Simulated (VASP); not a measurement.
# Ta2O5 (I4/mmm) in VASP: a series of runs

Ta2O5 is run at these levels: PBEsol; tasks: single point.

All numbers are computed with VASP 6.6.1; they aren't measurements. Logs are shortened: lines on timing, memory, paths and dates and some standing lists are left out, and cuts for length are marked.

### 1 The cell of the first run

Symmetry: I4/mmm, No. 139, tetragonal system. Conventional cell: a = 5.303 Å, b = 5.303 Å, c = 9.919 Å, α = 90.00°, β = 90.00°, γ = 90.00°. Within 2.6 Å of Ta (site symmetry 4mm) lie 5 O at 1.93 to 1.95 Å. Within 2.6 Å of O (site symmetry 4/mmm) lie 2 Ta at 1.93 Å. Within 2.7 Å of O (site symmetry 2/m) lie 2 Ta at 1.95 Å and 4 O at 2.65 Å.

### 2 Single point, PBEsol (19.93 Å³/atom)

Contents of INCAR:

```
SYSTEM = Ta2O5
PREC = Accurate ; ENCUT = 520
EDIFF = 1E-6 ; ISMEAR = 0
SIGMA = 0.02 ; LREAL = .False.
LASPH = .True. ; NELM = 100
ALGO = Normal ; ISIF = 2
LWAVE = .False. ; LCHARG = .False.
GGA = PS ; NBANDS = 35
```

Contents of KPOINTS:

```
Automatic mesh
0
Gamma
  8 8 8
  0 0 0
```

Contents of POSCAR:

```
Ta2O5
1.0
   -2.6517258109      2.6517258109      4.9595145210
    2.6517258109     -2.6517258109      4.9595145210
    2.6517258109      2.6517258109     -4.9595145210
Ta O
2 5
Direct
    0.1948233629      0.1948233629      0.0000000000
    0.8051766371      0.8051766371      0.0000000000
    0.0000000000      0.0000000000      0.0000000000
    0.5000000000      0.0000000000      0.0000000000
    0.0000000000      0.5000000000      0.0000000000
    0.0000000000      0.0000000000      0.5000000000
    0.5000000000      0.5000000000      0.5000000000
```

Potentials or basis: VASP PAW PBE potentials, release 64 (Ta_pv, O).

On the command line:

```bash
$ cat potpaw_PBE.64/Ta_pv/POTCAR potpaw_PBE.64/O/POTCAR > POTCAR
$ mpirun -np 1 vasp_std > vasp.out
```

OUTCAR:

```text
SYSTEM = Ta2O5
   PREC = Accurate
   ENCUT = 520
   EDIFF = 1E-6
   ISMEAR = 0
   LREAL = .False.
   LASPH = .True.
   NELM = 100
   ISIF = 2
   GGA = PS

 ion  position               nearest neighbor table
   1  0.195  0.195  0.000-   3 1.93   6 1.95   5 1.95   7 1.95   4 1.95
   2  0.805  0.805  0.000-   3 1.93   6 1.95   5 1.95   4 1.95   7 1.95
   3  0.000  0.000  0.000-   1 1.93   2 1.93
   4  0.500  0.000  0.000-   1 1.95   2 1.95
   5  0.000  0.500  0.000-   1 1.95   2 1.95
   6  0.000  0.000  0.500-   1 1.95   2 1.95
   7  0.500  0.500  0.500-   2 1.95   1 1.95

  LATTYP: Found a body centered tetragonal cell.
 ALAT       =     5.3034516218
 C/A-ratio  =     1.8702968839

  Lattice vectors:

 A1 = (  -2.6517258109,   2.6517258109,   4.9595145210)
 A2 = (   2.6517258109,  -2.6517258109,   4.9595145210)
 A3 = (   2.6517258109,   2.6517258109,  -4.9595145210)

Analysis of symmetry for initial positions (statically):
=====================================================================
 Subroutine PRICEL returns:
 Original cell was already a primitive cell.

 Routine SETGRP: Setting up the symmetry group for a
 body centered tetragonal supercell.

 Subroutine GETGRP returns: Found 16 space group operations
 (whereof 16 operations were pure point group operations)
 out of a pool of 16 trial point group operations.

The static configuration has the point symmetry D_4h.

Analysis of symmetry for dynamics (positions and initial velocities):
=====================================================================
 Subroutine PRICEL returns:
 Original cell was already a primitive cell.

 Routine SETGRP: Setting up the symmetry group for a
 body centered tetragonal supercell.

 Subroutine GETGRP returns: Found 16 space group operations
 (whereof 16 operations were pure point group operations)
 out of a pool of 16 trial point group operations.

The dynamic configuration has the point symmetry D_4h.

 Subroutine INISYM returns: Found 16 space group operations
 (whereof 16 operations are pure point group operations),
 and found     1 'primitive' translations

----------------------------------------------------------------------------------------

                                     Primitive cell

  volume of cell :     139.4943

  direct lattice vectors                    reciprocal lattice vectors
    -2.651725811  2.651725811  4.959514521     0.000000000  0.188556448  0.100816319
     2.651725811 -2.651725811  4.959514521     0.188556448  0.000000000  0.100816319
     2.651725811  2.651725811 -4.959514521     0.188556448  0.188556448  0.000000000

  length of vectors
     6.217723364  6.217723364  6.217723364     0.213816427  0.213816427  0.266659086

  position of ions in fractional coordinates (direct lattice)
     0.194823363  0.194823363  0.000000000
     0.805176637  0.805176637  0.000000000
     0.000000000  0.000000000  0.000000000
     0.500000000  0.000000000  0.000000000
     0.000000000  0.500000000  0.000000000
     1.000000000  1.000000000  0.500000000
     0.500000000  0.500000000  0.500000000

  ion indices of the primitive-cell ions
   primitive index   ion index
                 1           1
                 2           2
                 3           3
                 4           4
                 5           5
                 6           6
                 7           7

----------------------------------------------------------------------------------------

 KPOINTS: Automatic mesh

Automatic generation of k-mesh.
 Grid dimensions read from file:
 generate k-points for:    8    8    8

 Generating k-lattice:

  Cartesian coordinates                     Fractional coordinates (reciprocal lattice)
     0.000000000  0.023569556  0.012602040     0.125000000  0.000000000 -0.000000000
     0.023569556  0.000000000  0.012602040     0.000000000  0.125000000 -0.000000000
     0.023569556  0.023569556  0.000000000     0.000000000  0.000000000  0.125000000

  Length of vectors
     0.026727053  0.026727053  0.033332386

  Shift w.r.t. Gamma in fractional coordinates (k-lattice)
     0.000000000  0.000000000  0.000000000

 Subroutine IBZKPT returns following result:
 ===========================================

 Found     59 irreducible k-points:

 Following reciprocal coordinates:
            Coordinates               Weight
  0.000000  0.000000  0.000000      1.000000
  0.125000  0.000000 -0.000000      8.000000
  0.250000  0.000000 -0.000000      8.000000
  0.375000 -0.000000  0.000000      8.000000
  0.500000  0.000000 -0.000000      4.000000
  0.125000  0.125000 -0.000000      8.000000
[... 16 lines left out ...]
  0.250000  0.125000  0.125000     16.000000
  0.375000  0.125000  0.125000      8.000000
 [... further k-points ...]
   k-points           NKPTS =     59   k-points in BZ     NKDIM =     59   number of bands    NBANDS=     35
   number of dos      NEDOS =    301   number of ions     NIONS =      7
   total plane-waves  NPLWV = 110592
   dimension x,y,z NGX =    48 NGY =   48 NGZ =   48
   dimension x,y,z NGXF=    96 NGYF=   96 NGZF=   96
   ions per type =               2   5
   NGX,Y,Z   is equivalent  to a cutoff of  12.83, 12.83, 12.83 a.u.
   NGXF,Y,Z  is equivalent  to a cutoff of  25.67, 25.67, 25.67 a.u.
 SYSTEM =  Ta2O5
   PREC   = accura    normal or accurate (medium, high low for compatibility)
   ISTART =      0    job   : 0-new  1-cont  2-samecut
   ICHARG =      2    charge: 1-file 2-atom 10-const
   ISPIN  =      1    spin polarized calculation?
   LNONCOLLINEAR =      F non collinear calculations
   LSORBIT =      F    spin-orbit coupling
   LASPH  =      T    aspherical Exc in radial PAW
   ENCUT  =  520.0 eV  38.22 Ry    6.18 a.u.  11.56 11.56 11.56*2*pi/ulx,y,z
   NELM   =    100;   NELMIN=  2; NELMDL= -5     # of ELM steps
   EDIFF  = 0.1E-05   stopping-criterion for ELM
   LREAL  =      F    real-space projection
   EDIFFG = 0.1E-04   stopping-criterion for IOM
   NSW    =      0    number of steps for IOM
   IBRION =     -1    ionic relax: 0-MD 1-quasi-New 2-CG
   NFREE  =      0    steps in history (QN), initial steepest desc. (CG)
   ISIF   =      2    stress and relaxation
   ISYM   =      2    0-nonsym 1-usesym 2-fastsym
   POTIM  = 0.5000    time-step for ionic-motion
   TEBEG  =    0.0;   TEEND  =   0.0 temperature during run
   PSTRESS=    0.0 pullay stress
   NELECT =      52.0000    total number of electrons
   NUPDOWN=      -1.0000    fix difference up-down
   EMIN   =  10.00;   EMAX   =-10.00  energy-range for DOS
   EFERMI =   0.00;   METHOD = LEGACY
   ISMEAR =     0;   SIGMA  =   0.02  broadening in eV -4-tet -1-fermi 0-gaus
   EFERMI_NEDOS =   21; number of points for ismear=-14 and -15
   IALGO  =     38    algorithm
   IMIX   =      4    mixing-type and parameters
     AMIX     =   0.40;   BMIX     =  1.00
     AMIX_MAG =   1.60;   BMIX_MAG =  1.00
  volume/ion in A,a.u.               =      19.93       134.48
  Fermi-wavevector in a.u.,A,eV,Ry     =   1.178213  2.226500 18.887416  1.388186
  Thomas-Fermi vector in A             =   2.314546
   LORBIT       =      0    0 simple, 1 ext, 2 COOP (PROOUT), +10 PAW based schemes
   GGA     = PS    functional components
   LHFCALC =     F    Hartree Fock is set to
   AEXX    =    0.0000 exact exchange contribution
   IVDW    =     0    specifies the selected vdW correction
   LEPSILON=     F    determine dielectric tensor
   LRPA    =     F    only Hartree local field effects (RPA)
 non-spin polarized calculation
 Gauss-broadening in eV      SIGMA  =   0.02
  energy-cutoff  :      520.00
  volume of cell :      139.49
 maximum number of plane-waves:      3790
 NGX is ok and might be reduce to    48
   NGX = 23   NGY = 23   NGZ = 23

 number of electron      51.9999988 magnetization

 Free energy of the ion-electron system (eV)
  ---------------------------------------------------
  ext. energy  EPLUGINS =         0.00000000
  ---------------------------------------------------
  free energy    TOTEN  =       -69.91396705 eV

  energy without entropy =      -69.91396705  energy(sigma->0) =      -69.91396705

 E-fermi :  -0.3809     XC(G=0):  -7.9420

 val. band max:       -0.4654549532   @ k =   0.0000   0.0000   0.0000
 cond. band min:       0.9937562074   @ k =   0.0000   0.0000   0.0000
 fundamental gap:      1.4592111606
 Fermi energy:        -0.3808931709

 k-point     1 :       0.0000    0.0000    0.0000
  band No.  band energies     occupation
      1     -35.8839      2.00000
      2     -35.8038      2.00000
      3     -35.6655      2.00000
      4     -35.6655      2.00000
      5     -35.5732      2.00000
      6     -35.5732      2.00000
[... 27 lines left out ...]
     34       5.6598      0.00000
     35       5.6598      0.00000

 k-point     2 :       0.1250    0.0000   -0.0000
  band No.  band energies     occupation
      1     -35.8834      2.00000
      2     -35.8049      2.00000
      3     -35.6620      2.00000
      4     -35.6617      2.00000
      5     -35.5767      2.00000
      6     -35.5766      2.00000
[... 27 lines left out ...]
     34       5.5055      0.00000
     35       5.6737      0.00000

 k-point     3 :       0.2500    0.0000   -0.0000
  band No.  band energies     occupation
      1     -35.8824      2.00000
      2     -35.8074      2.00000
      3     -35.6521      2.00000
      4     -35.6511      2.00000
      5     -35.5868      2.00000
      6     -35.5864      2.00000
[... 27 lines left out ...]
     34       5.1184      0.00000
     35       5.8306      0.00000
[... 723 lines left out ...]
 k-point    23 :       0.2500    0.1250    0.1250
  band No.  band energies     occupation
      1     -35.8806      2.00000
      2     -35.8091      2.00000
      3     -35.6659      2.00000
      4     -35.6407      2.00000
      5     -35.5974      2.00000
      6     -35.5732      2.00000
[... 27 lines left out ...]
     34       5.1943      0.00000
     35       5.3887      0.00000

 k-point    24 :       0.3750    0.1250    0.1250
  band No.  band energies     occupation
      1     -35.8801      2.00000
      2     -35.8096      2.00000
      3     -35.6562      2.00000
      4     -35.6559      2.00000
      5     -35.5826      2.00000
      6     -35.5825      2.00000
[... 27 lines left out ...]
     34       4.8966      0.00000
     35       5.8289      0.00000

 [... further k-points ...]

------------------------ aborting loop because EDIFF is reached ----------------------------------------

  FORCE on cell =-STRESS in cart. coord.  units (eV):
  Direction    XX          YY          ZZ          XY          YZ          ZX
  --------------------------------------------------------------------------------------
  -------------------------------------------------------------------------------------
  Total       -6.3228852     -6.3228852     -6.5025356      0.0000000     -0.0000000      0.0000000
  in kB      -72.6222145    -72.6222145    -74.6856094      0.0000000     -0.0000000      0.0000000
  external PRESSURE =     -73.3100128 kB  Pullay stress =       0.0000000 kB

 VOLUME and BASIS-vectors are now :
 -----------------------------------------------------------------------------
  energy-cutoff  :      520.00
  volume of cell :      139.49
      direct lattice vectors                 reciprocal lattice vectors
    -2.651725811  2.651725811  4.959514521     0.000000000  0.188556448  0.100816319
     2.651725811 -2.651725811  4.959514521     0.188556448  0.000000000  0.100816319
     2.651725811  2.651725811 -4.959514521     0.188556448  0.188556448  0.000000000

 POSITION                                       TOTAL-FORCE (eV/Angst)
 -----------------------------------------------------------------------------------
      0.00000      0.00000      1.93246         0.000000      0.000000     -0.006519
      0.00000      0.00000      7.98657        -0.000000     -0.000000      0.006519
      0.00000      0.00000      0.00000        -0.000000     -0.000000     -0.000000
     -1.32586      1.32586      2.47976        -0.000000     -0.000000     -0.000000
      1.32586     -1.32586      2.47976        -0.000000     -0.000000     -0.000000
      1.32586      1.32586     -2.47976        -0.000000     -0.000000     -0.000000
      1.32586      1.32586      2.47976        -0.000000     -0.000000     -0.000000
 -----------------------------------------------------------------------------------
    total drift:                                0.000000      0.000000     -0.000000

  FREE ENERGIE OF THE ION-ELECTRON SYSTEM (eV)
  ---------------------------------------------------
  free  energy   TOTEN  =       -69.9139670484 eV

  energy  without entropy=      -69.9139670484  energy(sigma->0) =      -69.91396705
```

Run time: 9.1 min. Hardware: 1 thread of AMD EPYC 7R43 (Zen 3), shared host; peak memory 0.42 GiB.

Results:

```
Free energy            : -69.9140 eV
Pressure               : -7.3 GPa
Largest force          : 0.007 eV/Å
Band gap on the k mesh : 1.46 eV
```

Forces in eV/Å, atoms in the order of the input:
```
Ta   0.000  0.000 -0.007
Ta   0.000  0.000  0.007
O    0.000  0.000  0.000
O    0.000  0.000  0.000
O    0.000  0.000  0.000
O    0.000  0.000  0.000
O    0.000  0.000  0.000
```

Levels at points of the mesh, in eV from the valence-band top:
```
           k point  band 23  band 24  band 25  band 26  band 27  band 28  band 29  band 30
(0.00, 0.00, 0.00)    -1.40    -1.14    -1.14     0.00     1.46     1.78     1.78     2.47
(0.50, 0.00, 0.00)    -2.59    -2.02    -0.79    -0.78     2.77     3.41     3.78     3.78
(0.50, 0.50, 0.00)    -2.26    -2.16    -2.14    -2.03     1.82     3.55     3.71     4.31
(0.50, 0.50, 0.50)    -1.43    -1.20    -1.20     0.00     1.56     3.48     3.48     4.39
```

Caveat: the cell stands under tension; the PAW data sets were made with another functional, which shifts forces and pressure a little; spin-orbit coupling is left out, which moves the levels of the heavy elements. A k mesh can miss the band edges.

### 3 Single point, PBEsol (19.36 Å³/atom)

This run uses another cell than the first one, of 19.36 Å³/atom.

Contents of INCAR:

```
SYSTEM = Ta2O5
PREC = Accurate
ENCUT = 700
EDIFF = 1E-6
ISMEAR = 0
SIGMA = 0.02
LREAL = .FALSE.
LASPH = .TRUE.
NELM = 120
ALGO = Normal
ISIF = 2
LWAVE = .FALSE.
LCHARG = .TRUE.
GGA = PS
LELF = .TRUE.
LVHAR = .TRUE.
NBANDS = 37
GGA_COMPAT = .FALSE.
```

Contents of KPOINTS:

```
regular mesh
0
G
  8 8 8
  0 0 0
```

Contents of POSCAR:

```
Ta2O5
1.0
   -2.6355123640      2.6355123640      4.8786272976
    2.6355123640     -2.6355123640      4.8786272976
    2.6355123640      2.6355123640     -4.8786272976
Ta O
2 5
Direct
    0.1955711833      0.1955711833      0.0000000000
    0.8044288167      0.8044288167      0.0000000000
    0.0000000000      0.0000000000      0.0000000000
    0.5000000000      0.0000000000      0.0000000000
    0.0000000000      0.5000000000      0.0000000000
    0.0000000000      0.0000000000      0.5000000000
    0.5000000000      0.5000000000      0.5000000000
```

Potentials or basis: VASP PAW PBE potentials, release 64 (Ta_sv_GW, O).

On the command line:

```bash
$ cat potpaw_PBE.64/Ta_sv_GW/POTCAR potpaw_PBE.64/O/POTCAR > POTCAR
$ mpirun -np 1 vasp_std > vasp.out
```

It took 14 min on 1 thread of AMD EPYC 7R43 (Zen 3), shared host; peak memory 0.61 GiB.

Results (log left out):

* Free energy: -75.2583 eV
* Pressure: -4.2 GPa
* Largest force: 0.020 eV/Å
* Band gap on the k mesh: 1.55 eV

Forces on the atoms (eV/Å):
```
Ta   0.000  0.000  0.020
Ta   0.000  0.000 -0.020
O    0.000  0.000  0.000
O    0.000  0.000  0.000
O    0.000  0.000  0.000
O    0.000  0.000  0.000
O    0.000  0.000  0.000
```

Levels at points of the mesh, in eV from the valence-band top:
```csv
k point,band 26,band 27,band 28,band 29,band 30,band 31
"(0.00, 0.00, 0.00)",-1.17,-1.17,0.00,1.55,1.89,1.89
"(0.50, 0.00, 0.00)",-2.05,-0.82,-0.80,2.93,3.56,3.95
"(0.50, 0.50, 0.00)",-2.20,-2.19,-2.05,1.93,3.74,3.87
"(0.50, 0.50, 0.50)",-1.22,-1.22,0.00,1.66,3.67,3.67
```

Caveat: the cell stands under tension; the PAW data sets were made with another functional, which shifts forces and pressure a little; spin-orbit coupling is left out, which moves the levels of the heavy elements. A k mesh can miss the band edges.
